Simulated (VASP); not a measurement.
# KLuS2 (R-3m) in VASP: a series of runs

The runs below take KLuS2 through single point, with PBEsol.

Everything below comes from runs of VASP 6.6.1. Logs are shortened: lines on timing, memory, paths and dates and some standing lists are left out, and cuts for length are marked.

## 1. The cell of the first run

It takes space group R-3m (No. 166, trigonal). The conventional cell has a = 3.884 Å, b = 3.884 Å, c = 21.552 Å, α = 90.00°, β = 90.00°, γ = 120.00°. Within 4.3 Å of K (site symmetry -3m) lie 6 S at 3.10 Å and 6 K at 3.88 Å and 6 Lu at 4.23 Å. Within 3.5 Å of Lu (site symmetry -3m) lie 6 S at 2.67 Å. Within 3.5 Å of S (site symmetry 3m) lie 3 Lu at 2.67 Å and 3 K at 3.10 Å.

## 2. Single point, PBEsol (23.46 Å³/atom)

File INCAR:

```
ALGO = Normal
EDIFF = 1E-6
ENCUT = 600
GGA = PS
GGA_COMPAT = F
ISIF = 2
ISMEAR = 0
LASPH = T
LCHARG = F
LREAL = F
LWAVE = F
NBANDS = 31
NELM = 120
PREC = Accurate
SIGMA = 0.01
```

File KPOINTS:

```
k-points
0
Gamma
  6 6 6
```

File POSCAR:

```
KLuS2
1.0
    1.9419110745      1.1211628816      7.1838949481
   -1.9419110745      1.1211628816      7.1838949481
    0.0000000000     -2.2423257632      7.1838949481
K Lu S
1 1 2
Direct
    0.0000000000      0.0000000000      0.0000000000
    0.5000000000      0.5000000000      0.5000000000
    0.2339689969      0.2339689969      0.2339689969
    0.7660310031      0.7660310031      0.7660310031
```

Potentials or basis: VASP PAW PBE potentials, release 64 (K_sv, Lu, S).

Command:

```sh
$ cat potpaw_PBE.64/K_sv/POTCAR potpaw_PBE.64/Lu/POTCAR potpaw_PBE.64/S/POTCAR > POTCAR
$ mpirun -np 1 vasp_std > vasp.out
```

OUTCAR:

```text
EDIFF = 1E-6
   ENCUT = 600
   GGA = PS
   ISIF = 2
   ISMEAR = 0
   LASPH = T
   LREAL = F
   NELM = 120
   PREC = Accurate

 ion  position               nearest neighbor table
   1  0.000  0.000  0.000-   4 3.10   3 3.10   4 3.10   4 3.10   3 3.10   3 3.10
   2  0.500  0.500  0.500-   3 2.67   4 2.67   3 2.67   3 2.67   4 2.67   4 2.67
   3  0.234  0.234  0.234-   2 2.67   2 2.67   2 2.67   1 3.10   1 3.10   1 3.10
   4  0.766  0.766  0.766-   2 2.67   2 2.67   2 2.67   1 3.10   1 3.10   1 3.10

  LATTYP: Found a trigonal (rhomboedric) cell.
 ALAT       =     7.5257140162
 COS(alpha) =     0.8668340318

  Lattice vectors:

 A1 = (   1.9419110745,   1.1211628816,   7.1838949481)
 A2 = (  -1.9419110745,   1.1211628816,   7.1838949481)
 A3 = (   0.0000000000,  -2.2423257632,   7.1838949481)

Analysis of symmetry for initial positions (statically):
=====================================================================
 Subroutine PRICEL returns:
 Original cell was already a primitive cell.

 Routine SETGRP: Setting up the symmetry group for a
 trigonal (rhombohedral) supercell.

 Subroutine GETGRP returns: Found 12 space group operations
 (whereof 12 operations were pure point group operations)
 out of a pool of 12 trial point group operations.

The static configuration has the point symmetry D_3d.

Analysis of symmetry for dynamics (positions and initial velocities):
=====================================================================
 Subroutine PRICEL returns:
 Original cell was already a primitive cell.

 Routine SETGRP: Setting up the symmetry group for a
 trigonal (rhombohedral) supercell.

 Subroutine GETGRP returns: Found 12 space group operations
 (whereof 12 operations were pure point group operations)
 out of a pool of 12 trial point group operations.

The dynamic configuration has the point symmetry D_3d.

 Subroutine INISYM returns: Found 12 space group operations
 (whereof 12 operations are pure point group operations),
 and found     1 'primitive' translations

----------------------------------------------------------------------------------------

                                     Primitive cell

  volume of cell :      93.8446

  direct lattice vectors                    reciprocal lattice vectors
     1.941911074  1.121162882  7.183894948     0.257478319  0.148655177  0.046400085
    -1.941911074  1.121162882  7.183894948    -0.257478319  0.148655177  0.046400085
     0.000000000 -2.242325763  7.183894948     0.000000000 -0.297310354  0.046400085

  length of vectors
     7.525714016  7.525714016  7.525714016     0.300909313  0.300909313  0.300909313

  position of ions in fractional coordinates (direct lattice)
     0.000000000  0.000000000  0.000000000
     0.500000000  0.500000000  0.500000000
     0.233968997  0.233968997  0.233968997
     0.766031003  0.766031003  0.766031003

  ion indices of the primitive-cell ions
   primitive index   ion index
                 1           1
                 2           2
                 3           3
                 4           4

----------------------------------------------------------------------------------------

 KPOINTS: k-points

Automatic generation of k-mesh.
 Grid dimensions read from file:
 generate k-points for:    6    6    6

 Generating k-lattice:

  Cartesian coordinates                     Fractional coordinates (reciprocal lattice)
     0.042913053  0.024775863  0.007733347     0.166666667  0.000000000  0.000000000
    -0.042913053  0.024775863  0.007733347     0.000000000  0.166666667  0.000000000
     0.000000000 -0.049551726  0.007733347     0.000000000  0.000000000  0.166666667

  Length of vectors
     0.050151552  0.050151552  0.050151552

  Shift w.r.t. Gamma in fractional coordinates (k-lattice)
     0.000000000  0.000000000  0.000000000

 Subroutine IBZKPT returns following result:
 ===========================================

 Found     32 irreducible k-points:

 Following reciprocal coordinates:
            Coordinates               Weight
  0.000000  0.000000  0.000000      1.000000
  0.166667  0.000000 -0.000000      6.000000
  0.333333 -0.000000 -0.000000      6.000000
  0.500000  0.000000  0.000000      3.000000
  0.166667  0.166667 -0.000000      6.000000
  0.333333  0.166667  0.000000     12.000000
[... 16 lines left out ...]
  0.500000  0.500000  0.166667      6.000000
 -0.333333  0.500000  0.166667     12.000000
 [... further k-points ...]
   k-points           NKPTS =     32   k-points in BZ     NKDIM =     32   number of bands    NBANDS=     31
   number of dos      NEDOS =    301   number of ions     NIONS =      4
   total plane-waves  NPLWV = 216000
   dimension x,y,z NGX =    60 NGY =   60 NGZ =   60
   dimension x,y,z NGXF=   120 NGYF=  120 NGZF=  120
   ions per type =               1   1   2
   NGX,Y,Z   is equivalent  to a cutoff of  13.25, 13.25, 13.25 a.u.
   NGXF,Y,Z  is equivalent  to a cutoff of  26.51, 26.51, 26.51 a.u.
 SYSTEM =  unknown system
   PREC   = accura    normal or accurate (medium, high low for compatibility)
   ISTART =      0    job   : 0-new  1-cont  2-samecut
   ICHARG =      2    charge: 1-file 2-atom 10-const
   ISPIN  =      1    spin polarized calculation?
   LNONCOLLINEAR =      F non collinear calculations
   LSORBIT =      F    spin-orbit coupling
   LASPH  =      T    aspherical Exc in radial PAW
   ENCUT  =  600.0 eV  44.10 Ry    6.64 a.u.  15.03 15.03 15.03*2*pi/ulx,y,z
   NELM   =    120;   NELMIN=  2; NELMDL= -5     # of ELM steps
   EDIFF  = 0.1E-05   stopping-criterion for ELM
   LREAL  =      F    real-space projection
   EDIFFG = 0.1E-04   stopping-criterion for IOM
   NSW    =      0    number of steps for IOM
   IBRION =     -1    ionic relax: 0-MD 1-quasi-New 2-CG
   NFREE  =      0    steps in history (QN), initial steepest desc. (CG)
   ISIF   =      2    stress and relaxation
   ISYM   =      2    0-nonsym 1-usesym 2-fastsym
   POTIM  = 0.5000    time-step for ionic-motion
   TEBEG  =    0.0;   TEEND  =   0.0 temperature during run
   PSTRESS=    0.0 pullay stress
   NELECT =      46.0000    total number of electrons
   NUPDOWN=      -1.0000    fix difference up-down
   EMIN   =  10.00;   EMAX   =-10.00  energy-range for DOS
   EFERMI =   0.00;   METHOD = LEGACY
   ISMEAR =     0;   SIGMA  =   0.01  broadening in eV -4-tet -1-fermi 0-gaus
   EFERMI_NEDOS =   21; number of points for ismear=-14 and -15
   IALGO  =     38    algorithm
   IMIX   =      4    mixing-type and parameters
     AMIX     =   0.40;   BMIX     =  1.00
     AMIX_MAG =   1.60;   BMIX_MAG =  1.00
  volume/ion in A,a.u.               =      23.46       158.32
  Fermi-wavevector in a.u.,A,eV,Ry     =   1.290796  2.439251 22.669413  1.666155
  Thomas-Fermi vector in A             =   2.422606
   LORBIT       =      0    0 simple, 1 ext, 2 COOP (PROOUT), +10 PAW based schemes
   GGA     = PS    functional components
   LHFCALC =     F    Hartree Fock is set to
   AEXX    =    0.0000 exact exchange contribution
   IVDW    =     0    specifies the selected vdW correction
   LEPSILON=     F    determine dielectric tensor
   LRPA    =     F    only Hartree local field effects (RPA)
 non-spin polarized calculation
 Gauss-broadening in eV      SIGMA  =   0.01
  energy-cutoff  :      600.00
  volume of cell :       93.84
 maximum number of plane-waves:      3161
   NGX = 31   NGY = 31   NGZ = 31

 number of electron      46.0000003 magnetization

 Free energy of the ion-electron system (eV)
  ---------------------------------------------------
  ext. energy  EPLUGINS =         0.00000000
  ---------------------------------------------------
  free energy    TOTEN  =       -22.34328962 eV

  energy without entropy =      -22.34328962  energy(sigma->0) =      -22.34328962

 E-fermi :   2.1286     XC(G=0):  -9.7363

 val. band max:        2.0153441083   @ k =   0.0000   0.0000   0.0000
 cond. band min:       4.0497531456   @ k =   0.5000   0.5000   0.0000
 fundamental gap:      2.0344090373
 Fermi energy:         2.1285546478

 k-point     1 :       0.0000    0.0000    0.0000
  band No.  band energies     occupation
      1     -52.8809      2.00000
      2     -26.8662      2.00000
      3     -23.6381      2.00000
      4     -23.5175      2.00000
      5     -23.5175      2.00000
      6     -10.7598      2.00000
[... 23 lines left out ...]
     30       7.7062      0.00000
     31       8.8894      0.00000

 k-point     2 :       0.1667    0.0000   -0.0000
  band No.  band energies     occupation
      1     -52.8799      2.00000
      2     -26.8572      2.00000
      3     -23.6293      2.00000
      4     -23.5588      2.00000
      5     -23.5264      2.00000
      6     -10.6969      2.00000
[... 23 lines left out ...]
     30       8.3472      0.00000
     31       9.4295      0.00000

 k-point     3 :       0.3333   -0.0000   -0.0000
  band No.  band energies     occupation
      1     -52.8778      2.00000
      2     -26.8392      2.00000
      3     -23.6411      2.00000
      4     -23.6106      2.00000
      5     -23.5442      2.00000
      6     -10.7540      2.00000
[... 23 lines left out ...]
     30       8.6374      0.00000
     31       9.2391      0.00000

 k-point     4 :       0.5000    0.0000    0.0000
  band No.  band energies     occupation
      1     -52.8768      2.00000
      2     -26.8301      2.00000
      3     -23.6806      2.00000
      4     -23.6021      2.00000
      5     -23.5530      2.00000
      6     -10.8577      2.00000
[... 23 lines left out ...]
     30       9.1150      0.00000
     31       9.3925      0.00000

 k-point     5 :       0.1667    0.1667   -0.0000
  band No.  band energies     occupation
      1     -52.8799      2.00000
      2     -26.8572      2.00000
      3     -23.6293      2.00000
      4     -23.5589      2.00000
      5     -23.5264      2.00000
      6     -10.7177      2.00000
[... 23 lines left out ...]
     30       8.1892      0.00000
     31       9.4229      0.00000
[... 542 lines left out ...]
     30       9.3134      0.00000
     31       9.5659      0.00000

 k-point    22 :      -0.1667    0.3333    0.1667
  band No.  band energies     occupation
      1     -52.8768      2.00000
      2     -26.8301      2.00000
      3     -23.6591      2.00000
      4     -23.6027      2.00000
      5     -23.5746      2.00000
      6     -10.7812      2.00000
[... 23 lines left out ...]
     30       9.1985      0.00000
     31       9.3303      0.00000

 k-point    23 :       0.5000    0.5000    0.1667
  band No.  band energies     occupation
      1     -52.8778      2.00000
      2     -26.8392      2.00000
      3     -23.6411      2.00000
      4     -23.6106      2.00000
      5     -23.5442      2.00000
      6     -10.7415      2.00000
[... 23 lines left out ...]
     30       8.8898      0.00000
     31       8.8982      0.00000

 k-point    24 :      -0.3333    0.5000    0.1667
  band No.  band energies     occupation
      1     -52.8768      2.00000
      2     -26.8301      2.00000
      3     -23.6591      2.00000
      4     -23.6027      2.00000
      5     -23.5746      2.00000
      6     -10.7756      2.00000
[... 23 lines left out ...]
     30       9.2101      0.00000
     31       9.4418      0.00000

 [... further k-points ...]

------------------------ aborting loop because EDIFF is reached ----------------------------------------

  FORCE on cell =-STRESS in cart. coord.  units (eV):
  Direction    XX          YY          ZZ          XY          YZ          ZX
  --------------------------------------------------------------------------------------
  -------------------------------------------------------------------------------------
  Total        0.7719239      0.7719239      0.7433663      0.0000000      0.0000000      0.0000000
  in kB       13.1787984     13.1787984     12.6912442      0.0000000      0.0000000      0.0000000
  external PRESSURE =      13.0162804 kB  Pullay stress =       0.0000000 kB

 VOLUME and BASIS-vectors are now :
 -----------------------------------------------------------------------------
  energy-cutoff  :      600.00
  volume of cell :       93.84
      direct lattice vectors                 reciprocal lattice vectors
     1.941911074  1.121162882  7.183894948     0.257478319  0.148655177  0.046400085
    -1.941911074  1.121162882  7.183894948    -0.257478319  0.148655177  0.046400085
     0.000000000 -2.242325763  7.183894948     0.000000000 -0.297310354  0.046400085

 POSITION                                       TOTAL-FORCE (eV/Angst)
 -----------------------------------------------------------------------------------
      0.00000      0.00000      0.00000         0.000000      0.000000     -0.000000
      0.00000      0.00000     10.77584         0.000000      0.000000     -0.000000
      0.00000      0.00000      5.04243         0.000000      0.000000      0.021780
      0.00000      0.00000     16.50926         0.000000     -0.000000     -0.021780
 -----------------------------------------------------------------------------------
    total drift:                               -0.000000     -0.000000      0.000000

  FREE ENERGIE OF THE ION-ELECTRON SYSTEM (eV)
  ---------------------------------------------------
  free  energy   TOTEN  =       -22.3432896178 eV

  energy  without entropy=      -22.3432896178  energy(sigma->0) =      -22.34328962
```

Wall time 10 min (1 thread of Intel Xeon 8259CL, shared host); peak memory 0.56 GiB.

What came out:

* Free energy: -22.3433 eV
* Pressure: 1.3 GPa
* Largest force: 0.022 eV/Å
* Band gap on the k mesh: 2.03 eV (least direct gap 2.91 eV)

Forces in eV/Å, atoms in the order of the input:
```
K    0.000  0.000  0.000
Lu   0.000  0.000  0.000
S    0.000  0.000  0.022
S    0.000  0.000 -0.022
```

Levels at points of the mesh, in eV from the valence-band top:
```csv
k point,band 21,band 22,band 23,band 24,band 25,band 26
"(0.00, 0.00, 0.00)",-0.37,0.00,0.00,3.50,3.61,3.61
"(0.50, 0.00, 0.00)",-1.64,-1.38,-0.98,2.54,4.62,5.37
"(0.50, 0.50, 0.00)",-1.72,-0.97,-0.87,2.03,4.93,5.35
"(0.50, 0.50, 0.50)",-1.29,-0.13,-0.13,3.69,3.69,3.71
```

Caveat: the PAW data sets were made with another functional, which shifts forces and pressure a little; spin-orbit coupling is left out, which moves the levels of the heavy elements. A k mesh can miss the band edges.

(Part 1 of 2 ends here.)
